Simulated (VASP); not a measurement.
# Gap of NiI2, level by level

Wanted: bands and gap of NiI2 from one functional after another. The levels: LDA, PBEsol, r2SCAN, TB-mBJ, SCAN, HSE06 and PBEsol + SOC. Left out of this account: 1 further run (orbitals: starting orbitals for a run that is left out). The start is a computed cell from the Materials Project.

Program: VASP 6.6.1. Level of theory: PBEsol, DFT+U (Ni d 4 eV), spin-polarised from a ferromagnetic start (one magnetic atom a cell); plane waves and PAW (Ni, I), in the first sound run; inputs show where later runs differ. Results are calculated unless marked as measured.

## (1) The structure

Symmetry: R-3m, No. 166, trigonal system. Conventional cell: a = 3.955 Å, b = 3.955 Å, c = 21.024 Å, α = 90.00°, β = 90.00°, γ = 120.00°. Ni has 6 I at 2.75 Å nearest. I has 3 Ni at 2.75 Å nearest. Farther neighbours and most contacts between anions are not listed.

## (2) Magnetic order: ferromagnetic

The properties of a magnet depend on its order, so a few collinear patterns are compared first on the cell as listed, beginning with all moments parallel. PBEsol restores the gradient expansion of exchange and is tuned for the cells of solids. A Hubbard U penalises fractional filling of the localised shell, which semilocal functionals favour.

Contents of INCAR:

```
SYSTEM = NiI2
PREC = Accurate
ENCUT = 400
EDIFF = 1E-06
NELM = 100
ISMEAR = -1
SIGMA = 0.05
LREAL = .FALSE.
ALGO = Normal
GGA = PS
NBANDS = 20
ISPIN = 2
MAGMOM = 1 0 0
LDAU = .TRUE.
LDAUTYPE = 2
LDAUL = 2 -1
LDAUU = 4 0
LDAUJ = 0 0
LDAUPRINT = 1
LASPH = .TRUE.
LMAXMIX = 4
LORBIT = 11
LWAVE = .FALSE.
LCHARG = .FALSE.
KPAR = 4
ISIF = 2
```

Contents of POSCAR:

```
NiI2
1.0
    1.9774933459      1.1417063156      7.0080800054
   -1.9774933459      1.1417063156      7.0080800054
    0.0000000000     -2.2834126311      7.0080800054
Ni I
1 2
Direct
    0.0000000000      0.0000000000      0.0000000000
    0.2604615500      0.2604615500      0.2604615500
    0.7395384500      0.7395384500      0.7395384500
```

Contents of KPOINTS:

```
Automatic mesh
0
Gamma
7 7 7
0 0 0
```

PAW data sets: Ni and I (PBE family, release 64).

Started as:

```sh
$ mpirun -np 4 vasp_std
```

The program printed:

```text
[banner, memory and clock lines left out]
running    4 mpi-ranks, on    1 nodes
 distrk:  each k-point on    1 cores,    4 groups
 distr:  one band on    1 cores,    1 groups

 POSCAR found type information on POSCAR NiI
 POSCAR found :  2 types and       3 ions
|                                                                             |
|               ----> ADVICE to this user running VASP <----                  |
|                                                                             |
|     You enforced a specific xc type in the INCAR file but a different       |
|     [... a line on the potential file left out ...]
|     I HOPE YOU KNOW WHAT YOU ARE DOING!                                     |
|                                                                             |

 LDA part: xc-table for (Slater+PW92), standard interpolation
 POSCAR, INCAR and KPOINTS ok, starting setup
 FFT: planning ... GRIDC
 FFT: planning ... GRID_SOFT
 FFT: planning ... GRID
 WAVECAR not read
 entering main loop
       N       E                     dE             d eps       ncg     rms          rms(c)
DAV:   1     0.131193124493E+03    0.13119E+03   -0.81063E+03  3520   0.837E+02
DAV:   2     0.346355083295E+01   -0.12773E+03   -0.12241E+03  3900   0.202E+02
DAV:   3    -0.730926194311E+01   -0.10773E+02   -0.10614E+02  4332   0.683E+01
DAV:   4    -0.758122794931E+01   -0.27197E+00   -0.27179E+00  4800   0.108E+01
DAV:   5    -0.758424306817E+01   -0.30151E-02   -0.30150E-02  4340   0.113E+00    0.106E+01
DAV:   6    -0.802647858361E+01   -0.44224E+00   -0.10082E+01  3956   0.612E+01    0.924E+00
DAV:   7    -0.813539062922E+01   -0.10891E+00   -0.13757E+00  4464   0.242E+01    0.415E+00
DAV:   8    -0.824790217544E+01   -0.11251E+00   -0.25233E-01  4612   0.316E+00    0.261E+00
DAV:   9    -0.826430636510E+01   -0.16404E-01   -0.10330E-01  4208   0.939E+00    0.788E-01
DAV:  10    -0.827151255168E+01   -0.72062E-02   -0.35068E-02  4264   0.142E+00    0.357E-01
DAV:  11    -0.827118895013E+01    0.32360E-03   -0.73439E-03  4068   0.148E+00    0.130E-01
DAV:  12    -0.827133343877E+01   -0.14449E-03   -0.62629E-04  4064   0.257E-01    0.616E-02
DAV:  13    -0.827136548171E+01   -0.32043E-04   -0.69568E-05  5052   0.188E-01    0.299E-02
DAV:  14    -0.827137411320E+01   -0.86315E-05   -0.38210E-05  4312   0.451E-02    0.146E-02
DAV:  15    -0.827137755614E+01   -0.34429E-05   -0.60700E-06  3836   0.275E-02    0.597E-03
DAV:  16    -0.827137792485E+01   -0.36871E-06   -0.46617E-06  3764   0.281E-02
   1 F= -.82713779E+01 E0= -.82713760E+01  d E =-.375903E-05  mag=     2.0002
```

It took 67 s on 4 MPI ranks of Intel Xeon Platinum 8488C (Sapphire Rapids), shared host; peak memory 1.9 GiB; 4.1 min of CPU time.

Lines that name or quote the potential files are left out of all logs, and their timing lines are given in words.

OUTCAR, selected parts (step 2):

```text
ion  position               nearest neighbor table
   1  0.000  0.000  0.000-   3 2.75   2 2.75   3 2.75   3 2.75   2 2.75   2 2.75
   2  0.260  0.260  0.260-   1 2.75   1 2.75   1 2.75
   3  0.740  0.740  0.740-   1 2.75   1 2.75   1 2.75

  LATTYP: Found a trigonal (rhomboedric) cell.
 ALAT       =     7.3706959377
 COS(alpha) =     0.8560395930

 Subroutine GETGRP returns: Found 12 space group operations
 (whereof 12 operations were pure point group operations)

The static configuration has the point symmetry D_3d.

 Found     44 irreducible k-points:

   k-points           NKPTS =     44   k-points in BZ     NKDIM =     44   number of bands    NBANDS=     20

   dimension x,y,z NGX =    48 NGY =   48 NGZ =   48
   dimension x,y,z NGXF=    96 NGYF=   96 NGZF=   96

   ENCUT  =  400.0 eV  29.40 Ry    5.42 a.u.  12.02 12.02 12.02*2*pi/ulx,y,z

   NELECT =      24.0000    total number of electrons

 k-points in reciprocal lattice and weights: Automatic mesh
   0.00000000  0.00000000  0.00000000       0.003
   0.14285714 -0.00000000  0.00000000       0.017
   0.28571429  0.00000000  0.00000000       0.017
   0.42857143 -0.00000000  0.00000000       0.017
   0.14285714  0.14285714  0.00000000       0.017
   0.28571429  0.14285714 -0.00000000       0.035
   0.42857143  0.14285714  0.00000000       0.035
  -0.42857143  0.14285714 -0.00000000       0.035
  -0.28571429  0.14285714  0.00000000       0.035
[...]
0.42857143  0.42857143  0.42857143       0.006
  -0.42857143  0.42857143  0.42857143       0.017

atom =   1  type =  1  l = 2

 onsite density matrix

spin component  1

  0.9674 -0.0000  0.0000  0.0140  0.0000
 -0.0000  0.9776  0.0000 -0.0000  0.0140
  0.0000  0.0000  0.9587  0.0000 -0.0000
  0.0140 -0.0000  0.0000  0.9776  0.0000
  0.0000  0.0140 -0.0000  0.0000  0.9674

spin component  2

  0.7341  0.0000 -0.0000 -0.3115 -0.0000
  0.0000  0.5016  0.0000  0.0000 -0.3115
 -0.0000  0.0000  0.9514 -0.0000 -0.0000
 -0.3115  0.0000 -0.0000  0.5016 -0.0000
 -0.0000 -0.3115 -0.0000 -0.0000  0.7341

 occupancies and eigenvectors

  o =  0.2854  v =  0.0000  0.0000  0.0000  0.0000  0.0000  0.0000 -0.8215  0.0000  0.0000 -0.5702      0.0000  0.0000  0.0000  0.0000  0.0000  0.0000  0.0000  0.0000  0.0000  0.0000
  o =  0.2854  v =  0.0000  0.0000  0.0000  0.0000  0.0000 -0.5702  0.0000 -0.0000 -0.8215 -0.0000      0.0000  0.0000  0.0000  0.0000  0.0000  0.0000  0.0000  0.0000  0.0000  0.0000
  o =  0.9504  v =  0.0000  0.0000  0.0000  0.0000  0.0000 -0.8215  0.0000  0.0000  0.5702  0.0000      0.0000  0.0000  0.0000  0.0000  0.0000  0.0000  0.0000  0.0000  0.0000  0.0000
  o =  0.9504  v =  0.0000  0.0000  0.0000  0.0000  0.0000  0.0000 -0.5702  0.0000  0.0000  0.8215      0.0000  0.0000  0.0000  0.0000  0.0000  0.0000  0.0000  0.0000  0.0000  0.0000
  o =  0.9514  v =  0.0000  0.0000  0.0000  0.0000  0.0000  0.0000 -0.0000 -1.0000  0.0000  0.0000      0.0000  0.0000  0.0000  0.0000  0.0000  0.0000  0.0000  0.0000  0.0000  0.0000
  o =  0.9576  v = -0.8198 -0.0000  0.0000  0.5727  0.0000  0.0000  0.0000  0.0000  0.0000  0.0000      0.0000  0.0000  0.0000  0.0000  0.0000  0.0000  0.0000  0.0000  0.0000  0.0000
  o =  0.9576  v =  0.0000 -0.5727  0.0000 -0.0000  0.8198  0.0000  0.0000  0.0000  0.0000  0.0000      0.0000  0.0000  0.0000  0.0000  0.0000  0.0000  0.0000  0.0000  0.0000  0.0000
  o =  0.9587  v =  0.0000  0.0000  1.0000 -0.0000 -0.0000  0.0000  0.0000  0.0000  0.0000  0.0000      0.0000  0.0000  0.0000  0.0000  0.0000  0.0000  0.0000  0.0000  0.0000  0.0000
  o =  0.9874  v =  0.0000 -0.8198  0.0000 -0.0000 -0.5727  0.0000  0.0000  0.0000  0.0000  0.0000      0.0000  0.0000  0.0000  0.0000  0.0000  0.0000  0.0000  0.0000  0.0000  0.0000
  o =  0.9874  v =  0.5727 -0.0000  0.0000  0.8198  0.0000  0.0000  0.0000  0.0000  0.0000  0.0000      0.0000  0.0000  0.0000  0.0000  0.0000  0.0000  0.0000  0.0000  0.0000  0.0000

 average (electrostatic) potential at core
       1 -87.6358       2 -91.7125       3 -91.7125

 E-fermi :   4.0222

 spin component 1
 k-point     1 :       0.0000    0.0000    0.0000
  band No.  band energies     occupation
    ...
      9       2.8990      1.00000
     10       3.1220      1.00000
     11       3.1220      1.00000
     12       3.4412      0.99999
     13       3.4412      0.99999
     14       7.2036      0.00000
     15       8.1608      0.00000
     16      10.0032      0.00000
     17      10.0032      0.00000
     18      10.8747      0.00000
    ...

 k-point     2 :       0.1429   -0.0000    0.0000
  band No.  band energies     occupation
    ...
      9       2.0849      1.00000
     10       2.6997      1.00000
     11       2.7537      1.00000
     12       2.9285      1.00000
     13       3.4280      0.99999
     14       8.0037      0.00000
     15       8.7380      0.00000
     16       9.5820      0.00000
     17      10.5169      0.00000
     18      11.0501      0.00000
    ...

 k-point     3 :       0.2857    0.0000    0.0000
  band No.  band energies     occupation
    ...
      9       0.8201      1.00000
     10       1.5366      1.00000
     11       2.1262      1.00000
     12       2.8886      1.00000
     13       3.2844      1.00000
     14       7.4921      0.00000
     15       9.1639      0.00000
     16      10.3058      0.00000
     17      10.7223      0.00000
     18      11.2990      0.00000
    ...

 k-point     4 :       0.4286   -0.0000    0.0000
  band No.  band energies     occupation
    ...
      9       0.1332      1.00000
     10       1.2954      1.00000
     11       1.6758      1.00000
     12       2.6426      1.00000
     13       3.1618      1.00000
     14       6.9037      0.00000
     15       8.8080      0.00000
     16      10.0130      0.00000
     17      10.5447      0.00000
     18      11.4085      0.00000
    ...

 k-point     5 :       0.1429    0.1429    0.0000
  band No.  band energies     occupation
    ...
      9       2.0324      1.00000
     10       2.6685      1.00000
     11       2.7334      1.00000
     12       2.9825      1.00000
     13       3.4550      0.99999
     14       8.0099      0.00000
     15       8.6900      0.00000
     16       9.5333      0.00000
     17      10.5463      0.00000
     18      11.3553      0.00000
    ...

 k-point     6 :       0.2857    0.1429   -0.0000
  band No.  band energies     occupation
    ...
      9       1.3215      1.00000
     10       1.4264      1.00000
     11       2.5239      1.00000
     12       2.8016      1.00000
     13       3.1753      1.00000
     14       8.1849      0.00000
     15       9.3187      0.00000
     16       9.8605      0.00000
     17      10.7841      0.00000
     18      10.9387      0.00000
    ...

  Total       -1.1653666     -1.1653666     -0.8470152      0.0000000     -0.0000000      0.0000000
  in kB      -19.6676923    -19.6676923    -14.2949298      0.0000000     -0.0000000      0.0000000
  external PRESSURE =     -17.8767715 kB  Pullay stress =       0.0000000 kB

  energy-cutoff  :      400.00
  volume of cell :       94.93
      direct lattice vectors                 reciprocal lattice vectors
     1.977493346  1.141706316  7.008080005     0.252845351  0.145980332  0.047564145
    -1.977493346  1.141706316  7.008080005    -0.252845351  0.145980332  0.047564145
     0.000000000 -2.283412631  7.008080005     0.000000000 -0.291960663  0.047564145

 POSITION                                       TOTAL-FORCE (eV/Angst)
 -----------------------------------------------------------------------------------
      0.00000      0.00000      0.00000         0.000000      0.000000      0.000000
      0.00000      0.00000      5.47601        -0.000000      0.000000      0.206953
      0.00000      0.00000     15.54823        -0.000000     -0.000000     -0.206953
 -----------------------------------------------------------------------------------
    total drift:                               -0.000000     -0.000000     -0.000000

  FREE ENERGIE OF THE ION-ELECTRON SYSTEM (eV)
  ---------------------------------------------------
  free  energy   TOTEN  =        -8.2713779248 eV

  energy  without entropy=       -8.2713741658  energy(sigma->0) =       -8.27137605

 total charge
# of ion       s       p       d       tot
------------------------------------------
    1        0.340   0.323   8.251   8.914
    2        1.511   2.747   0.024   4.282
    3        1.511   2.747   0.024   4.282
--------------------------------------------------
tot          3.362   5.818   8.299  17.478

 magnetization (x)
# of ion       s       p       d       tot
------------------------------------------
    1        0.002  -0.000   1.426   1.428
    2        0.011   0.178   0.001   0.190
    3        0.011   0.178   0.001   0.190
--------------------------------------------------
tot          0.023   0.357   1.428   1.807

[... 6 further parts left out ...]
```

The gap is read on the k-mesh alone, so it is an upper bound where the band edges lie off the mesh. Direct gaps are counted within one spin. The valence top and the conduction bottom belong to opposite spins. The PAW data sets were made with PBE, which is usual practice but a small mismatch for other functionals.

Numbers from this step:

* SCF cycles: 16
* electrons: 24
* bands: 20
* irreducible k-points: 44
* symmetry operations: 12
* free energy (TOTEN): -8.271 eV
* Fermi energy: 4.022 eV
* pressure: -1.788 GPa
* moment of the cell, from the last line of the log: 2.000 μB
* metallic: no
* valence top at k: 0.4286, 0.4286, 0.2857
* conduction bottom at k: -0.2857, 0.2857, 0
* least direct gap on the k-mesh, within one spin: 1.674 eV
* gap on the k-mesh: 1.040 eV

Spin moment in the PAW sphere by atom:

```
atom  spin moment in the PAW sphere (μB)
 Ni1                                1.43
  I2                                0.19
  I3                                0.19
```

Force by atom:

```
atom  x (eV/Å)  y (eV/Å)  z (eV/Å)   size
 Ni1     0.000     0.000     0.000  0.000
  I2     0.000     0.000     0.207  0.207
  I3     0.000     0.000    -0.207  0.207
```

The run ends ferromagnetic with a largest moment of 1.43 μB, and the mesh shows a gap of 1.04 eV.

[end of part 1 of 7]

[Lines on the potential files, build, host, timing and source positions are cut from VASP's logs without a mark.]

[Logs are printed without paths, hosts, clocks, repeated set-up lines and the standing remarks that a program may print on its own settings, such as how far it seeks lower states.]

[Hosts, paths, dates, database ids (printed as entryN), source tags and the programs' standing remarks are cut or masked in the printed files.]

[A measured line is paired with the nearest computed mode of its activity, which favours agreement.]

[In band tables of VASP the shares of atoms and orbitals are scaled to a sum of 1 inside the atoms' spheres.]
